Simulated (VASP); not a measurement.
# KLuS2 (R-3m) in VASP: single point with r2SCAN

Aim: the single point of KLuS2 with r2SCAN.

Program: VASP 6.6.1. These are calculated values, not measurements. Logs are shortened: lines on timing, memory, paths and dates and some standing lists are left out, and cuts for length are marked.

**1. The cell of the first run**

Symmetry: R-3m, No. 166, trigonal system. Conventional cell: a = 3.974 Å, b = 3.974 Å, c = 22.008 Å, α = 90.00°, β = 90.00°, γ = 120.00°. Lu (site symmetry -3m) has 6 S at 2.73 Å within 3.6 Å. Within 4.4 Å of K (site symmetry -3m) lie 6 S at 3.17 Å and 6 K at 3.97 Å and 6 Lu at 4.33 Å. Within 3.8 Å of S (site symmetry 3m) lie 3 Lu at 2.73 Å and 3 K at 3.17 Å and 3 S at 3.74 Å.

**2. Single point, r2SCAN**

File POSCAR:

```
KLuS2
1.0
    3.9737450000      0.0000000000      0.0000000000
   -1.9868720000      3.4413690000      0.0000000000
   -1.9868720000      1.1471230000      7.3360110000
Lu K S
1 1 2
Direct
    0.5000000000      0.5000000000      0.5000000000
    0.0000000000      0.0000000000      0.0000000000
    0.2336900000      0.7663100000      0.7010700000
    0.7663100000      0.2336900000      0.2989300000
```

File INCAR.step1:

```
PREC     = Accurate       # precision mode
ENCUT    = 520            # plane-wave cutoff, eV
ISMEAR   = -1             # smearing method
SIGMA    = 0.0509         # smearing width, eV
LREAL    = False          # projectors in reciprocal space
LASPH    = True           # aspherical terms in the spheres
NELM     = 100            # most SCF steps
NBANDS   = 31             # bands
GGA      = PE             # functional
ALGO     = Normal         # electronic algorithm
EDIFF    = 1E-4           # SCF threshold, eV
LWAVE    = True           # write WAVECAR
LCHARG   = False          # write CHGCAR
```

File INCAR.step2:

```
PREC     = Accurate       # precision mode
ENCUT    = 520            # plane-wave cutoff, eV
EDIFF    = 1E-6           # SCF threshold, eV
ISMEAR   = -1             # smearing method
SIGMA    = 0.0509         # smearing width, eV
LREAL    = False          # projectors in reciprocal space
LASPH    = True           # aspherical terms in the spheres
NELM     = 100            # most SCF steps
ALGO     = Normal         # electronic algorithm
ISIF     = 2              # what is computed and relaxed
LWAVE    = False          # write WAVECAR
LCHARG   = False          # write CHGCAR
METAGGA  = R2SCAN         # meta-GGA
LMIXTAU  = True         
NBANDS   = 31             # bands
ISTART   = 1
```

File KPOINTS:

```
regular mesh
0
Gamma
  8 8 8
```

Potentials or basis: VASP PAW PBE potentials, release 64 (Lu, K_sv, S).

Launch:

```bash
cat potpaw_PBE.64/Lu/POTCAR potpaw_PBE.64/K_sv/POTCAR potpaw_PBE.64/S/POTCAR > POTCAR
cp INCAR.step1 INCAR
mpirun -np 1 vasp_std > vasp.out
cp INCAR.step2 INCAR
mpirun -np 1 vasp_std > vasp.out
```

OUTCAR:

```text
PREC = Accurate
   ENCUT = 520
   EDIFF = 1E-6
   ISMEAR = -1
   LREAL = False
   LASPH = True
   NELM = 100
   ISIF = 2
   METAGGA = R2SCAN
   ISTART = 1

 ion  position               nearest neighbor table
   1  0.500  0.500  0.500-   3 2.73   4 2.73   3 2.73   4 2.73   3 2.73   4 2.73
   2  0.000  0.000  0.000-   3 3.17   4 3.17   4 3.17   3 3.17   4 3.17   3 3.17
   3  0.234  0.766  0.701-   1 2.73   1 2.73   1 2.73   2 3.17   2 3.17   2 3.17
   4  0.766  0.234  0.299-   1 2.73   1 2.73   1 2.73   2 3.17   2 3.17   2 3.17

  LATTYP: Found a trigonal (rhomboedric) cell.
 ALAT       =     7.6863920080
 COS(alpha) =     0.8663632374

  Lattice vectors:

 A1 = (   0.0000000000,  -2.2942460000,   7.3360110000)
 A2 = (   1.9868730000,   1.1471230000,   7.3360110000)
 A3 = (  -1.9868720000,   1.1471230000,   7.3360110000)

Analysis of symmetry for initial positions (statically):
=====================================================================
 Subroutine PRICEL returns:
 Original cell was already a primitive cell.

 Routine SETGRP: Setting up the symmetry group for a
 trigonal (rhombohedral) supercell.

 Subroutine GETGRP returns: Found 12 space group operations
 (whereof 12 operations were pure point group operations)
 out of a pool of 12 trial point group operations.

The static configuration has the point symmetry D_3d.

Analysis of symmetry for dynamics (positions and initial velocities):
=====================================================================
 Subroutine PRICEL returns:
 Original cell was already a primitive cell.

 Routine SETGRP: Setting up the symmetry group for a
 trigonal (rhombohedral) supercell.

 Subroutine GETGRP returns: Found 12 space group operations
 (whereof 12 operations were pure point group operations)
 out of a pool of 12 trial point group operations.

The dynamic configuration has the point symmetry D_3d.

 Subroutine INISYM returns: Found 12 space group operations
 (whereof 12 operations are pure point group operations),
 and found     1 'primitive' translations

----------------------------------------------------------------------------------------

                                     Primitive cell

  volume of cell :     100.3209

  direct lattice vectors                    reciprocal lattice vectors
     3.973745000  0.000000000  0.000000000     0.251651779  0.145290980  0.045437943
    -1.986872000  3.441369000  0.000000000     0.000000000  0.290582033 -0.045437954
    -1.986872000  1.147123000  7.336011000     0.000000000  0.000000000  0.136313863

  length of vectors
     3.973745000  3.973748978  7.686391150     0.294113403  0.294113117  0.136313863

  position of ions in fractional coordinates (direct lattice)
     0.500000000  0.500000000  0.500000000
     0.000000000  0.000000000  0.000000000
     0.233690000  0.766310000  0.701070000
     0.766310000  0.233690000  0.298930000

  ion indices of the primitive-cell ions
   primitive index   ion index
                 1           1
                 2           2
                 3           3
                 4           4

----------------------------------------------------------------------------------------

 KPOINTS: regular mesh

Automatic generation of k-mesh.
 Grid dimensions read from file:
 generate k-points for:    8    8    8

 Generating k-lattice:

  Cartesian coordinates                     Fractional coordinates (reciprocal lattice)
     0.031456472  0.018161372  0.005679743     0.125000000  0.000000000  0.000000000
     0.000000000  0.036322754 -0.005679744     0.000000000  0.125000000  0.000000000
     0.000000000  0.000000000  0.017039233     0.000000000  0.000000000  0.125000000

  Length of vectors
     0.036764175  0.036764140  0.017039233

  Shift w.r.t. Gamma in fractional coordinates (k-lattice)
     0.000000000  0.000000000  0.000000000

 Subroutine IBZKPT returns following result:
 ===========================================

 Found     65 irreducible k-points:

 Following reciprocal coordinates:
            Coordinates               Weight
  0.000000  0.000000  0.000000      1.000000
  0.125000 -0.000000 -0.000000      6.000000
  0.250000 -0.000000 -0.000000      6.000000
  0.375000 -0.000000 -0.000000      6.000000
  0.500000 -0.000000 -0.000000      3.000000
  0.125000  0.125000 -0.000000      6.000000
[... 16 lines left out ...]
  0.125000 -0.000000  0.125000      6.000000
  0.250000 -0.000000  0.125000      6.000000
 [... further k-points ...]
   k-points           NKPTS =     65   k-points in BZ     NKDIM =     65   number of bands    NBANDS=     31
   number of dos      NEDOS =    301   number of ions     NIONS =      4
   total plane-waves  NPLWV =  54000
   dimension x,y,z NGX =    30 NGY =   30 NGZ =   60
   dimension x,y,z NGXF=    60 NGYF=   60 NGZF=  120
   ions per type =               1   1   2
   NGX,Y,Z   is equivalent  to a cutoff of  12.55, 12.55, 12.98 a.u.
   NGXF,Y,Z  is equivalent  to a cutoff of  25.10, 25.10, 25.95 a.u.
 SYSTEM =  unknown system
   PREC   = accura    normal or accurate (medium, high low for compatibility)
   ISTART =      1    job   : 0-new  1-cont  2-samecut
   ICHARG =      0    charge: 1-file 2-atom 10-const
   ISPIN  =      1    spin polarized calculation?
   LNONCOLLINEAR =      F non collinear calculations
   LSORBIT =      F    spin-orbit coupling
   LASPH  =      T    aspherical Exc in radial PAW
   ENCUT  =  520.0 eV  38.22 Ry    6.18 a.u.   7.39  7.39 14.29*2*pi/ulx,y,z
   NELM   =    100;   NELMIN=  2; NELMDL=  0     # of ELM steps
   EDIFF  = 0.1E-05   stopping-criterion for ELM
   LREAL  =      F    real-space projection
   EDIFFG = 0.1E-04   stopping-criterion for IOM
   NSW    =      0    number of steps for IOM
   IBRION =     -1    ionic relax: 0-MD 1-quasi-New 2-CG
   NFREE  =      0    steps in history (QN), initial steepest desc. (CG)
   ISIF   =      2    stress and relaxation
   ISYM   =      2    0-nonsym 1-usesym 2-fastsym
   POTIM  = 0.5000    time-step for ionic-motion
   TEBEG  =    0.0;   TEEND  =   0.0 temperature during run
   PSTRESS=    0.0 pullay stress
   NELECT =      46.0000    total number of electrons
   NUPDOWN=      -1.0000    fix difference up-down
   EMIN   =  10.00;   EMAX   =-10.00  energy-range for DOS
   EFERMI =   0.00;   METHOD = LEGACY
   ISMEAR =    -1;   SIGMA  =   0.05  broadening in eV -4-tet -1-fermi 0-gaus
   EFERMI_NEDOS =   21; number of points for ismear=-14 and -15
   IALGO  =     38    algorithm
   IMIX   =      4    mixing-type and parameters
     AMIX     =   0.40;   BMIX     =  1.00
     AMIX_MAG =   1.60;   BMIX_MAG =  1.00
  volume/ion in A,a.u.               =      25.08       169.25
  Fermi-wavevector in a.u.,A,eV,Ry     =   1.262400  2.385590 21.682981  1.593654
  Thomas-Fermi vector in A             =   2.395810
   LORBIT       =      0    0 simple, 1 ext, 2 COOP (PROOUT), +10 PAW based schemes
   METAGGA = R2SCAN    functional components
   LHFCALC =     F    Hartree Fock is set to
   AEXX    =    0.0000 exact exchange contribution
   IVDW    =     0    specifies the selected vdW correction
   LEPSILON=     F    determine dielectric tensor
   LRPA    =     F    only Hartree local field effects (RPA)
 non-spin polarized calculation
  energy-cutoff  :      520.00
  volume of cell :      100.32
 maximum number of plane-waves:      2734
 NGX is ok and might be reduce to    30
   NGX = 15   NGY = 15   NGZ = 29

 number of electron      46.0000002 magnetization

 Free energy of the ion-electron system (eV)
  ---------------------------------------------------
  ext. energy  EPLUGINS =         0.00000000
  ---------------------------------------------------
  free energy    TOTEN  =       -68.64047052 eV

  energy without entropy =      -68.64047052  energy(sigma->0) =      -68.64047052

 E-fermi :   2.3722     XC(G=0):  -9.7754

 val. band max:        1.3675924573   @ k =   0.0000   0.0000   0.0000
 cond. band min:       4.0973377473   @ k =   0.5000   0.5000  -0.0000
 fundamental gap:      2.7297452900
 Fermi energy:         2.3722494743

 k-point     1 :       0.0000    0.0000    0.0000
  band No.  band energies     occupation
      1     -55.2747      2.00000
      2     -28.9053      2.00000
      3     -25.3285      2.00000
      4     -25.2213      2.00000
      5     -25.2212      2.00000
      6     -11.8299      2.00000
[... 23 lines left out ...]
     30       7.5664      0.00000
     31       8.8057      0.00000

 k-point     2 :       0.1250   -0.0000   -0.0000
  band No.  band energies     occupation
      1     -55.2743      2.00000
      2     -28.9017      2.00000
      3     -25.3247      2.00000
      4     -25.2389      2.00000
      5     -25.2250      2.00000
      6     -11.8022      2.00000
[... 23 lines left out ...]
     30       8.3998      0.00000
     31       8.8642      0.00000

 k-point     3 :       0.2500   -0.0000   -0.0000
  band No.  band energies     occupation
      1     -55.2732      2.00000
      2     -28.8929      2.00000
      3     -25.3157      2.00000
      4     -25.2810      2.00000
      5     -25.2342      2.00000
      6     -11.7825      2.00000
[... 23 lines left out ...]
     30       7.9693      0.00000
     31       9.2332      0.00000

 k-point     4 :       0.3750   -0.0000   -0.0000
  band No.  band energies     occupation
      1     -55.2722      2.00000
      2     -28.8840      2.00000
      3     -25.3243      2.00000
      4     -25.3049      2.00000
      5     -25.2434      2.00000
      6     -11.9007      2.00000
[... 23 lines left out ...]
     30       8.8141      0.00000
     31       9.2085      0.00000

 k-point     5 :       0.5000   -0.0000   -0.0000
  band No.  band energies     occupation
      1     -55.2718      2.00000
      2     -28.8804      2.00000
      3     -25.3409      2.00000
      4     -25.3015      2.00000
      5     -25.2472      2.00000
      6     -11.9481      2.00000
[... 23 lines left out ...]
     30       8.7500      0.00000
     31       9.1981      0.00000
[... 542 lines left out ...]
     30       8.7434      0.00000
     31       9.3801      0.00000

 k-point    22 :       0.0000    0.0000    0.1250
  band No.  band energies     occupation
      1     -55.2747      2.00000
      2     -28.9053      2.00000
      3     -25.3284      2.00000
      4     -25.2213      2.00000
      5     -25.2212      2.00000
      6     -11.8479      2.00000
[... 23 lines left out ...]
     30       7.6356      0.00000
     31       8.8064      0.00000

 k-point    23 :       0.1250   -0.0000    0.1250
  band No.  band energies     occupation
      1     -55.2743      2.00000
      2     -28.9017      2.00000
      3     -25.3246      2.00000
      4     -25.2390      2.00000
      5     -25.2250      2.00000
      6     -11.8229      2.00000
[... 23 lines left out ...]
     30       8.6413      0.00000
     31       8.7877      0.00000

 k-point    24 :       0.2500   -0.0000    0.1250
  band No.  band energies     occupation
      1     -55.2732      2.00000
      2     -28.8929      2.00000
      3     -25.3157      2.00000
      4     -25.2810      2.00000
      5     -25.2342      2.00000
      6     -11.7766      2.00000
[... 23 lines left out ...]
     30       8.1613      0.00000
     31       8.8936      0.00000

 [... further k-points ...]
[... 5 lines left out ...]
  --------------------------------------------------------------------------------------
  -------------------------------------------------------------------------------------
  Total       -0.6087412     -0.6087429     -0.6321165     -0.0000001      0.0000000     -0.0000000
  in kB       -9.7219208     -9.7219483    -10.0952372     -0.0000014      0.0000000     -0.0000005
  external PRESSURE =      -9.8463688 kB  Pullay stress =       0.0000000 kB

 VOLUME and BASIS-vectors are now :
 -----------------------------------------------------------------------------
  energy-cutoff  :      520.00
  volume of cell :      100.32
      direct lattice vectors                 reciprocal lattice vectors
     3.973745000  0.000000000  0.000000000     0.251651779  0.145290980  0.045437943
    -1.986872000  3.441369000  0.000000000     0.000000000  0.290582033 -0.045437954
    -1.986872000  1.147123000  7.336011000     0.000000000  0.000000000  0.136313863

 POSITION                                       TOTAL-FORCE (eV/Angst)
 -----------------------------------------------------------------------------------
      0.00000      2.29425      3.66801         0.000000      0.000000      0.000000
      0.00000      0.00000      0.00000         0.000000     -0.000000      0.000000
     -1.98687      3.44137      5.14306        -0.000000      0.000000     -0.177059
      1.98687      1.14712      2.19295         0.000000     -0.000000      0.177059
 -----------------------------------------------------------------------------------
    total drift:                               -0.000000      0.000000      0.000000

  FREE ENERGIE OF THE ION-ELECTRON SYSTEM (eV)
  ---------------------------------------------------
  free  energy   TOTEN  =       -68.6404705202 eV

  energy  without entropy=      -68.6404705201  energy(sigma->0) =      -68.64047052
```

Run time: 11 min. Hardware: 1 thread of Intel Xeon Platinum 8488C (Sapphire Rapids), shared host; peak memory 0.39 GiB.

What came out:

```yaml
Free_energy: -68.6405 eV
Pressure: -1.0 GPa
Largest_force: 0.177 eV/Å
Band_gap_on_the_k_mesh: 2.73 eV (least direct gap 3.58 eV)
```

Forces in eV/Å, atoms in the order of the input:
```
Lu   0.000  0.000  0.000
K    0.000  0.000  0.000
S    0.000  0.000 -0.177
S    0.000  0.000  0.177
```

Caveat: the PAW data sets were made with another functional, which shifts forces and pressure a little; spin-orbit coupling is left out, which moves the levels of the heavy elements.
